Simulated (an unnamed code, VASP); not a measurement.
# Cross-check of Si (amorphous Si) between VASP and the unnamed code

Aim: how closely do two programs agree when they are given the same cell, functional and k mesh? Of the first pair: The structure shown is the start of the unnamed-code relaxation below; VASP solves that cell, so the two are compared at the walk's first step.

Main program and level: unnamed code; plane waves, with VASP 6.6.1 beside it; LDA.

## 1. The structure

The cell holds 132 atoms: 132 Si. Cell: a = 13.481 Å, b = 13.778 Å, c = 13.593 Å, α = 88.2°, β = 90.2°, γ = 89.0°. As first built, before any earlier steps moved the atoms or strained the cell (in the runner's words): 132 atoms (132 Si) placed at random at 2.26 g/cm^3, melted at 2500 K for 20 ps at fixed volume with the modified Tersoff potential (Kumagai, Izumi, Hara and Sakai, Comput. Mater. Sci. 39, 457 (2007)). Quenched from 2500 K to 300 K at 20 K/ps and fixed volume, held 5 ps. The density is a measured one.

## 2. The unnamed code: relaxation, LDA

The unnamed code runs on its default PAW (the set named soft_2) files.

The two programs are compared at the cell with which this relaxation starts, whose forces are those of its first step.

File input.yaml:

```yaml
crystal:
  lattice:
    - [13.48007, 0.11836, -0.01936]
    - [0.11836, 13.77618, 0.21393]
    - [-0.01936, 0.21393, 13.5918]
  atoms:
    - { symbol: Si, position: [0.09968, 0.18928, 0.36417] }
    - { symbol: Si, position: [0.10461, 0.99989, 0.78969] }
    - { symbol: Si, position: [0.17761, 0.14204, 0.14718] }
    - { symbol: Si, position: [0.22639, 0.30118, 0.13881] }
    - { symbol: Si, position: [0.64411, 0.76276, 0.15471] }
    - { symbol: Si, position: [0.6985, 0.07368, 0.08294] }
    - { symbol: Si, position: [0.79695, 0.82478, 0.18072] }
    - { symbol: Si, position: [0.72873, 0.79656, 0.76607] }
    - { symbol: Si, position: [0.913, 0.72336, 0.90423] }
    - { symbol: Si, position: [0.83424, 0.15425, 0.68358] }
    - { symbol: Si, position: [0.70609, 0.10786, 0.90805] }
    - { symbol: Si, position: [0.24298, 0.14079, 0.59511] }
    - { symbol: Si, position: [0.34869, 0.61869, 0.58444] }
    - { symbol: Si, position: [0.99135, 0.47367, 0.83169] }
    - { symbol: Si, position: [0.59765, 0.50279, 0.12766] }
    - { symbol: Si, position: [0.98147, 0.99317, 0.51209] }
    - { symbol: Si, position: [0.25665, 0.1521, 0.91031] }
    - { symbol: Si, position: [0.4427, 0.18859, 0.41582] }
    - { symbol: Si, position: [0.37332, 0.90199, 0.60573] }
    - { symbol: Si, position: [0.0363, 0.87975, 0.18164] }
    - { symbol: Si, position: [0.25984, 0.30682, 0.55744] }
    - { symbol: Si, position: [0.9216, 0.71974, 0.56145] }
    - { symbol: Si, position: [0.07353, 0.74239, 0.83119] }
    - { symbol: Si, position: [0.9638, 0.11633, 0.05242] }
    - { symbol: Si, position: [0.16968, 0.80046, 0.95898] }
    - { symbol: Si, position: [0.8429, 0.98598, 0.10925] }
    - { symbol: Si, position: [0.98219, 0.25378, 0.47783] }
    - { symbol: Si, position: [0.23315, 0.66279, 0.03313] }
    - { symbol: Si, position: [0.44821, 0.94025, 0.4589] }
    - { symbol: Si, position: [0.96066, 0.86513, 0.6206] }
[... 96 atom lines left out ...]
    - { symbol: Si, position: [0.22518, 0.53184, 0.67515] }
    - { symbol: Si, position: [0.53804, 0.86759, 0.2329] }
    - { symbol: Si, position: [0.09674, 0.39094, 0.06848] }
    - { symbol: Si, position: [0.63491, 0.01264, 0.79113] }
    - { symbol: Si, position: [0.86436, 0.12911, 0.85131] }
    - { symbol: Si, position: [0.27778, 0.37339, 0.71545] }
kpoints:
  mp_grid: { grid: [1, 1, 1] }
hamiltonian:
  xc: lda
scf:
  occupations: { method: gaussian, width: 0.05 }
output:
  forces: true
  eigenvalues: true
  stress: true
relax:
  f_tol: 0.05
  max_steps: 70
```

On the command line:

```
$ dft run input.yaml --threads 4 --pin off --max-ram 8192MiB --backend cpu --events-out ev --progress --plain --runs-dir out
```

Numbers of over 12 decimals in the logs are rounded to 6 here.

What it wrote:

```text
Warning: output.stress: scf.convergence.dr2_threshold = 1e-7 eV (the SCF's general default) is looser than the 1.08e-8 eV advised for a printed stress (1e-10 eV for each atom of the cell: 132, of which 108 are counted). What an SCF threshold leaves in a stress goes as its square root, and in the free energy as the threshold itself, and one threshold admits the most on a small cell: [figures from the program's tests c [...]
Engine: dft, aarch64-unknown-linux-gnu
Pseudopotentials: kind: paw
Pseudopotential: Si, paw, valence charge 4, recommended cutoff 420 eV (normal), Si.paw
Functional definition: SPW92
  exchange = slater_x
  correlation = pw_c
Crystal: 132 atoms, lattice volume = 2523.236 Å³
Basis set: ecut = 420 eV, 49297 PW (Γ)
Bands: 396, of which v1, the nominal top of the filled ones, is band 264 counted from 1 (263 counted from 0)
Symmetry: 1 space group operations
Space group: P1 (ITA 1), of the structure as read, at distance tolerance 1.4e-4 Å
k-points: 1
Non-local potential: Si, projectors of the file, l = 0: 2, l = 1: 2, l = 2: 2
PAW form: soft (Blöchl's): semilocal exchange-correlation on the pseudo side does not see the compensation charge
PAW frozen core: Si, regenerated for the run's functional, and the local potential with it (the file was generated under x = pbe(κ = 0.804, μ = 0.219515), c = pbe(β = 0.066725))
PAW one-centre angular grid: Si, 110 points (default); XC on 64 Gauss nodes
Initial density: superposition of atomic densities (neutral atoms: chi_scale 0, normalization atom), corrected by the library's trained network
Initial wavefunctions: pseudopotential atomic-orbital guess
Functional: x = slater, c = lda
SCF iter   1: F=—  HF=-80315.118864 eV  |F-HF|=—  |Δ(HF+E_count)|=         —  Δρ=4.77e-3  dr2=1.16e0  ethr=1.77e-3  ⟨swp⟩=6.0  Hψ=1888  notcnv=0  defer=68
preconditioner: auto → Resta (q_TF=auto, 2.102 Å⁻¹)  ε∞=5.8  [insulator: Δε(μ)=0.281 eV  Ē_g=7.793 eV  σ=0.050 eV  W_gap=1.00  n_scr=402 (ndim 8)  ℏωp=17.0 eV  f_vac=0.000  D(μ)=0.02/eV (n_scr^D=0)  ε∞_Penn≈5.8]
SCF iter   2: F=—  HF=-80314.938219 eV  |F-HF|=—  |Δ(HF+E_count)|=   1.81e-1  Δρ=2.57e-3  dr2=2.52e-1  ethr=2.20e-4  ⟨swp⟩=1.0  Hψ=456  notcnv=0  defer=74
SCF iter   3: F=—  HF=-80314.879881 eV  |F-HF|=—  |Δ(HF+E_count)|=   5.83e-2  Δρ=3.55e-4  dr2=3.62e-3  ethr=4.78e-5  ⟨swp⟩=3.0  Hψ=656  notcnv=0  defer=74
SCF iter   4: F=—  HF=-80314.879124 eV  |F-HF|=—  |Δ(HF+E_count)|=   7.57e-4  Δρ=6.84e-5  dr2=2.49e-4  ethr=6.85e-7  ⟨swp⟩=2.0  Hψ=638  notcnv=0  defer=123
iter 5 did not close the SCF: its close was put off for the readings that it lacked (scf_convergence_deferred on its scf_iter line)
SCF iter   5: F=-80314.879110 eV  HF=-80314.879115 eV  |F-HF|=4.56e-6  |Δ(HF+E_count)|=   8.82e-6  Δρ=1.80e-5  dr2=2.01e-5  ethr=4.71e-8  ⟨swp⟩=2.0  Hψ=373  notcnv=0  defer=123
SCF iter   6: F=-80314.879116 eV  HF=-80314.879117 eV  |F-HF|=8.21e-7  |Δ(HF+E_count)|=   1.82e-6  Δρ=5.33e-6  dr2=2.17e-6  ethr=3.80e-9  ⟨swp⟩=12.0  Hψ=2532  notcnv=0
SCF 1 converged in 6 iterations: F = -80314.879116 eV  dr2 = 2.17e-6
  greatest PAW one-centre occupation: 0.685 electrons in one spin orbital (limit 2), on the Si atom at site 23 (counted from 0), in its partial waves of l = 0
relax step   1: F+E_penalty+E_count = -80314.87911595 eV  Δ(F+E_penalty+E_count) = +0.000e0 eV  max|allowed force component| = 2.131e-1 eV/Å  Δτ_max = 0.0000 Å  (6 SCF iters, dr2 threshold 6.25e-5 eV, accepted)
Initial density: handed on by an earlier stage of this run
Initial wavefunctions: those handed on with the density
iter 1 solved again at ethr=7.69e-6 eV; its pass at ethr=3.10e-3 eV (dr2=4.06e-2 eV) is discarded
SCF iter   1: F=—  HF=-80314.982069 eV  |F-HF|=—  |Δ(HF+E_count)|=         —  Δρ=1.18e-3  dr2=4.47e-2  ethr=7.69e-6  ⟨swp⟩=3.0  Hψ=1107  notcnv=0  defer=123
preconditioner: auto → Resta (q_TF=auto, 2.102 Å⁻¹)  ε∞=5.8  [insulator: Δε(μ)=0.225 eV  Ē_g=7.774 eV  σ=0.050 eV  W_gap=1.00  n_scr=402 (ndim 8)  ℏωp=17.0 eV  f_vac=0.000  D(μ)=0.30/eV (n_scr^D=0)  ε∞_Penn≈5.8]
[...]
- { symbol: Si, position: [0.981979, 0.253040, 0.476944] }
    - { symbol: Si, position: [0.234152, 0.664928, 0.034417] }
    - { symbol: Si, position: [0.448676, 0.939761, 0.459218] }
    - { symbol: Si, position: [0.960827, 0.865070, 0.620396] }
    - { symbol: Si, position: [0.980993, 0.137126, 0.600101] }
    - { symbol: Si, position: [0.913337, 0.252107, 0.953697] }
    - { symbol: Si, position: [0.853603, 0.037512, 0.401316] }
    - { symbol: Si, position: [0.862169, 0.739413, 0.315183] }
    - { symbol: Si, position: [0.958610, 0.619007, 0.040915] }
    - { symbol: Si, position: [0.275290, 0.586987, 0.893796] }
    - { symbol: Si, position: [0.796428, 0.790009, 0.465089] }
    - { symbol: Si, position: [0.305488, 0.045260, 0.210093] }
    - { symbol: Si, position: [0.036855, 0.703107, 0.316967] }
    - { symbol: Si, position: [0.575651, 0.453699, 0.573803] }
    - { symbol: Si, position: [0.656023, 0.267454, 0.887858] }
    - { symbol: Si, position: [0.108780, 0.371756, 0.488696] }
    - { symbol: Si, position: [0.024022, 0.122311, 0.227645] }
    - { symbol: Si, position: [0.402931, 0.462665, 0.336941] }
    - { symbol: Si, position: [0.614022, 0.618413, 0.779928] }
    - { symbol: Si, position: [0.939136, 0.769497, 0.102320] }
    - { symbol: Si, position: [0.928480, 0.985345, 0.256831] }
    - { symbol: Si, position: [0.225317, 0.709396, 0.506221] }
    - { symbol: Si, position: [0.454280, 0.804518, 0.366658] }
    - { symbol: Si, position: [0.480376, 0.567787, 0.023731] }
[...]
- { symbol: Si, position: [0.378290, 0.456145, 0.950399] }
    - { symbol: Si, position: [0.748433, 0.472585, 0.043570] }
    - { symbol: Si, position: [0.225931, 0.534147, 0.675595] }
    - { symbol: Si, position: [0.541299, 0.867357, 0.234896] }
    - { symbol: Si, position: [0.097184, 0.390506, 0.068415] }
    - { symbol: Si, position: [0.632156, 0.00978244, 0.791512] }
    - { symbol: Si, position: [0.864422, 0.129829, 0.851511] }
    - { symbol: Si, position: [0.278061, 0.375246, 0.715240] }
```

It took 1.8 min on 4 threads of Arm Neoverse V1, shared host; peak memory 2.7 GiB.

## 3. VASP: single point, LDA, start cell, pair 1

The same cell, functional (in two slightly different forms), mesh and smearing now go to VASP, with its own data sets.

Lines of VASP's logs that name or quote its potential files are left out.

File INCAR:

```
SYSTEM = Si
PREC = Accurate
ENCUT = 400
EDIFF = 1E-06
NELM = 120
ISMEAR = 0
SIGMA = 0.05
LREAL = Auto
ALGO = Normal
GGA = CA
NBANDS = 356
LORBIT = 11
LWAVE = .FALSE.
LCHARG = .FALSE.
ISIF = 2
LASPH = .TRUE.
GGA_COMPAT = .FALSE.
EFERMI = MIDGAP
```

File POSCAR:

```
Si
1.0
   13.4800700000      0.1183600000     -0.0193600000
    0.1183600000     13.7761800000      0.2139300000
   -0.0193600000      0.2139300000     13.5918000000
Si
132
Direct
    0.0996765464      0.1892828947      0.3641707830
    0.1046093456      0.9998911091      0.7896907350
    0.1776131259      0.1420416493      0.1471807722
    0.2263890072      0.3011799634      0.1388080653
    0.6441075241      0.7627634258      0.1547103358
    0.6984967649      0.0736766825      0.0829368623
    0.7969526711      0.8247795589      0.1807180736
    0.7287313976      0.7965605507      0.7660721936
    0.9129989226      0.7233569316      0.9042310739
    0.8342372583      0.1542533489      0.6835777023
    0.7060878572      0.1078578318      0.9080471928
    0.2429777843      0.1407886478      0.5951077219
    0.3486915488      0.6186910725      0.5844401836
    0.9913478287      0.4736683670      0.8316897409
    0.5976497907      0.5027919348      0.1276584574
    0.9814683849      0.9931695048      0.5120905602
    0.2566470952      0.1521017420      0.9103083890
    0.4427001323      0.1885897180      0.4158187787
    0.3733191150      0.9019866219      0.6057303271
    0.0362972695      0.8797464799      0.1816388227
    0.2598411525      0.3068188990      0.5574385113
    0.9216035840      0.7197429741      0.5614464332
    0.0735324646      0.7423886485      0.8311926592
    0.9637966107      0.1163320296      0.0524192669
    0.1696818739      0.8004586322      0.9589784227
    0.8428972733      0.9859818244      0.1092487676
    0.9821917289      0.2537805354      0.4778266280
    0.2331511330      0.6627901428      0.0331319701
    0.4482095443      0.9402518109      0.4588964866
    0.9606565632      0.8651332195      0.6206036258
[... 96 atom lines left out ...]
    0.2251785324      0.5318392584      0.6751484780
    0.5380402933      0.8675912721      0.2328987080
    0.0967393883      0.3909429494      0.0684779389
    0.6349091981      0.0126381616      0.7911305464
    0.8643574995      0.1291122974      0.8513083600
    0.2777772615      0.3733883667      0.7154533465
```

File KPOINTS:

```
Automatic mesh
0
Gamma
1 1 1
0 0 0
```

PAW data sets: Si (LDA family, release 64).

On the command line:

```
$ export OMP_NUM_THREADS=3
$ mpirun -np 1 vasp_gam
```

What it wrote:

```text
[banner, memory and clock lines left out]
running    1 mpi-ranks, on    1 nodes
[...]
Offloading initialized ...    1 GPUs detected
[...]
LDA part: xc-table for (Slater(with rela. corr.)+CA(PZ))
 , standard interpolation
 POSCAR, INCAR and KPOINTS ok, starting setup
[...]
entering main loop
       N       E                     dE             d eps       ncg     rms          rms(c)
DAV:   1     0.227420605391E+04    0.22742E+04   -0.19837E+05   712   0.107E+03
DAV:   2    -0.473837527434E+03   -0.27480E+04   -0.25665E+04   904   0.202E+02
DAV:   3    -0.771387202478E+03   -0.29755E+03   -0.29008E+03   888   0.597E+01
DAV:   4    -0.780679719046E+03   -0.92925E+01   -0.91937E+01   880   0.127E+01
[...]
DAV:  14    -0.759940847759E+03   -0.28956E-05   -0.26970E-05   840   0.802E-03    0.298E-02
DAV:  15    -0.759940845891E+03    0.18672E-05   -0.13903E-05   872   0.452E-03    0.125E-02
DAV:  16    -0.759940846111E+03   -0.21974E-06   -0.19034E-06   480   0.186E-03
   1 F= -.75994085E+03 E0= -.75994065E+03  d E =-.399527E-03
```

Parts of OUTCAR (step 3):

```text
  FREE ENERGIE OF THE ION-ELECTRON SYSTEM (eV)
  ---------------------------------------------------
  free  energy   TOTEN  =      -759.9408461111 eV

  energy  without entropy=     -759.9404465842  energy(sigma->0) =     -759.94064635
```

The run ends at a pressure of 3.04 GPa, with forces up to 0.23 eV/Å.

## 4. Differences

Known differences besides the potentials themselves: the two LDA forms differ slightly; the cutoff is 420 eV in the unnamed code and 400 eV in VASP (PREC = Accurate, projectors in real space); VASP's log shows a relativistic correction to its local exchange, the unnamed code's none. Total energies have different zeros and are not compared.

Forces on 7 of the 132 atoms, those with the largest forces and the largest differences (eV/Å; atoms numbered as in POSCAR):

```tsv
atom	unnamed code x, y, z	VASP x, y, z
Si47	-0.050, -0.099, 0.148	-0.055, -0.101, 0.154
Si61	-0.004, 0.157, -0.077	-0.002, 0.162, -0.085
Si89	-0.074, 0.008, -0.213	-0.078, 0.005, -0.221
Si110	-0.137, 0.022, -0.131	-0.144, 0.023, -0.137
Si111	0.105, 0.021, -0.141	0.109, 0.023, -0.147
Si128	0.117, 0.127, 0.088	0.124, 0.134, 0.090
Si130	-0.148, -0.115, -0.037	-0.155, -0.119, -0.040
```

The forces differ by 2.9 meV/Å r.m.s., which is 4.3 % of the r.m.s. force of 0.067 eV/Å (both taken over all components).

## 5. The unnamed code: relaxation, LDA

This run makes the geometry at which the two programs are then compared.

The structure compared here is the end of the unnamed-code relaxation.

This is the run of step 2 again, met here at its other cell.

## 6. VASP: single point, LDA, relaxed atoms in a fixed cell, pair 2

The same cell, functional (in two slightly different forms), mesh and smearing now go to VASP, with its own data sets.

INCAR: that of step 3 with these lines changed.

```diff
@@ -2,3 +2,3 @@
 PREC = Accurate
-ENCUT = 400
+ENCUT = 500
 EDIFF = 1E-06
```

File POSCAR:

```
Si
1.0
   13.4800700000      0.1183600000     -0.0193600000
    0.1183600000     13.7761800000      0.2139300000
   -0.0193600000      0.2139300000     13.5918000000
Si
132
Direct
    0.0992700000      0.1887200000      0.3635200000
    0.1056000000      0.0012600000      0.7909300000
    0.1766700000      0.1417100000      0.1463900000
    0.2268000000      0.3009600000      0.1390300000
    0.6446900000      0.7606100000      0.1542000000
    0.6969300000      0.0722600000      0.0816200000
    0.7969900000      0.8250000000      0.1789500000
    0.7289700000      0.7980300000      0.7662500000
    0.9110300000      0.7240800000      0.9033900000
    0.8328900000      0.1544300000      0.6833500000
    0.7050100000      0.1067100000      0.9073400000
    0.2430000000      0.1410800000      0.5951600000
    0.3498200000      0.6183900000      0.5838200000
    0.9907600000      0.4746300000      0.8340900000
    0.5976000000      0.5017500000      0.1277200000
    0.9803600000      0.9933600000      0.5111600000
    0.2585300000      0.1550100000      0.9108200000
    0.4438800000      0.1887000000      0.4165700000
    0.3741200000      0.9024500000      0.6065200000
    0.0371700000      0.8795200000      0.1805800000
    0.2616200000      0.3072300000      0.5582000000
    0.9220400000      0.7184500000      0.5621800000
    0.0714300000      0.7429500000      0.8302200000
    0.9624500000      0.1179100000      0.0522800000
    0.1671000000      0.8012100000      0.9589000000
    0.8430000000      0.9867500000      0.1097100000
    0.9819800000      0.2530400000      0.4769400000
    0.2341500000      0.6649300000      0.0344200000
    0.4486800000      0.9397600000      0.4592200000
    0.9608300000      0.8650700000      0.6204000000
[... 96 atom lines left out ...]
    0.2259300000      0.5341500000      0.6756000000
    0.5413000000      0.8673600000      0.2349000000
    0.0971800000      0.3905100000      0.0684200000
    0.6321600000      0.0097800000      0.7915100000
    0.8644200000      0.1298300000      0.8515100000
    0.2780600000      0.3752500000      0.7152400000
```

KPOINTS is that of step 3.

What it wrote:

```text
[... set-up lines as in an earlier step ...]
 entering main loop
       N       E                     dE             d eps       ncg     rms          rms(c)
DAV:   1     0.252114147003E+04    0.25211E+04   -0.22651E+05   712   0.128E+03
DAV:   2    -0.441972694069E+03   -0.29631E+04   -0.27727E+04   904   0.218E+02
DAV:   3    -0.769722918051E+03   -0.32775E+03   -0.31913E+03   904   0.637E+01
DAV:   4    -0.780267435537E+03   -0.10545E+02   -0.10440E+02   872   0.134E+01
[...]
DAV:  14    -0.760099183984E+03    0.26399E-05   -0.35289E-05   840   0.941E-03    0.287E-02
DAV:  15    -0.760099182947E+03    0.10370E-05   -0.15201E-05   864   0.474E-03    0.115E-02
DAV:  16    -0.760099183111E+03   -0.16466E-06   -0.21523E-06   488   0.205E-03
   1 F= -.76009918E+03 E0= -.76009904E+03  d E =-.289466E-03
```

OUTCAR, selected parts (step 6):

```text
  FREE ENERGIE OF THE ION-ELECTRON SYSTEM (eV)
  ---------------------------------------------------
  free  energy   TOTEN  =      -760.0991831114 eV

  energy  without entropy=     -760.0988936450  energy(sigma->0) =     -760.09903838
```

The run ends at a pressure of 2.50 GPa, with forces up to 0.055 eV/Å.

## 7. Comparison

What differs besides the data sets and the points named for the pairs above, as far as they apply: the cutoff is 420 eV in the unnamed code and 500 eV in VASP (PREC = Accurate, projectors in real space). Total energies have different zeros and are not compared.

Compared:

```tsv
quantity	unnamed code	VASP	difference
pressure (GPa)	2.45	2.50	-0.05
gap on the k mesh (eV)	0.232	0.232	-0.001
```

The largest component of a force difference here is 11 meV/Å. A gap on the mesh is an upper bound, since the band edges may lie between its points.

## 8. Results

```yaml
r_m_s_force_difference_single_point_lda_start_cell_pair_1: 2.9 meV/Å
difference_in_gap_on_the_k_mesh_single_point_lda_relaxed_atoms_in_a_fixed_cell_pair_2: -6.9e-4 eV
```

**Reading.** The r.m.s. force difference is 2.9 meV/Å (single point, LDA, start cell, pair 1), within the 12 meV/Å picked in this series as the mark of a large difference. How closely two codes agree says nothing of how well the functional describes the real material.

[Lines on the potential files, build, host, timing and source positions are cut from VASP's logs without a mark.]

[Logs are printed without paths, hosts, clocks, repeated set-up lines and the standing remarks that a program may print on its own settings, such as how far it seeks lower states.]

[Hosts, paths, dates, database ids (printed as entryN), source tags and the programs' standing remarks are cut or masked in the printed files.]

[VASP runs that did not converge can be left out without a line of their own.]
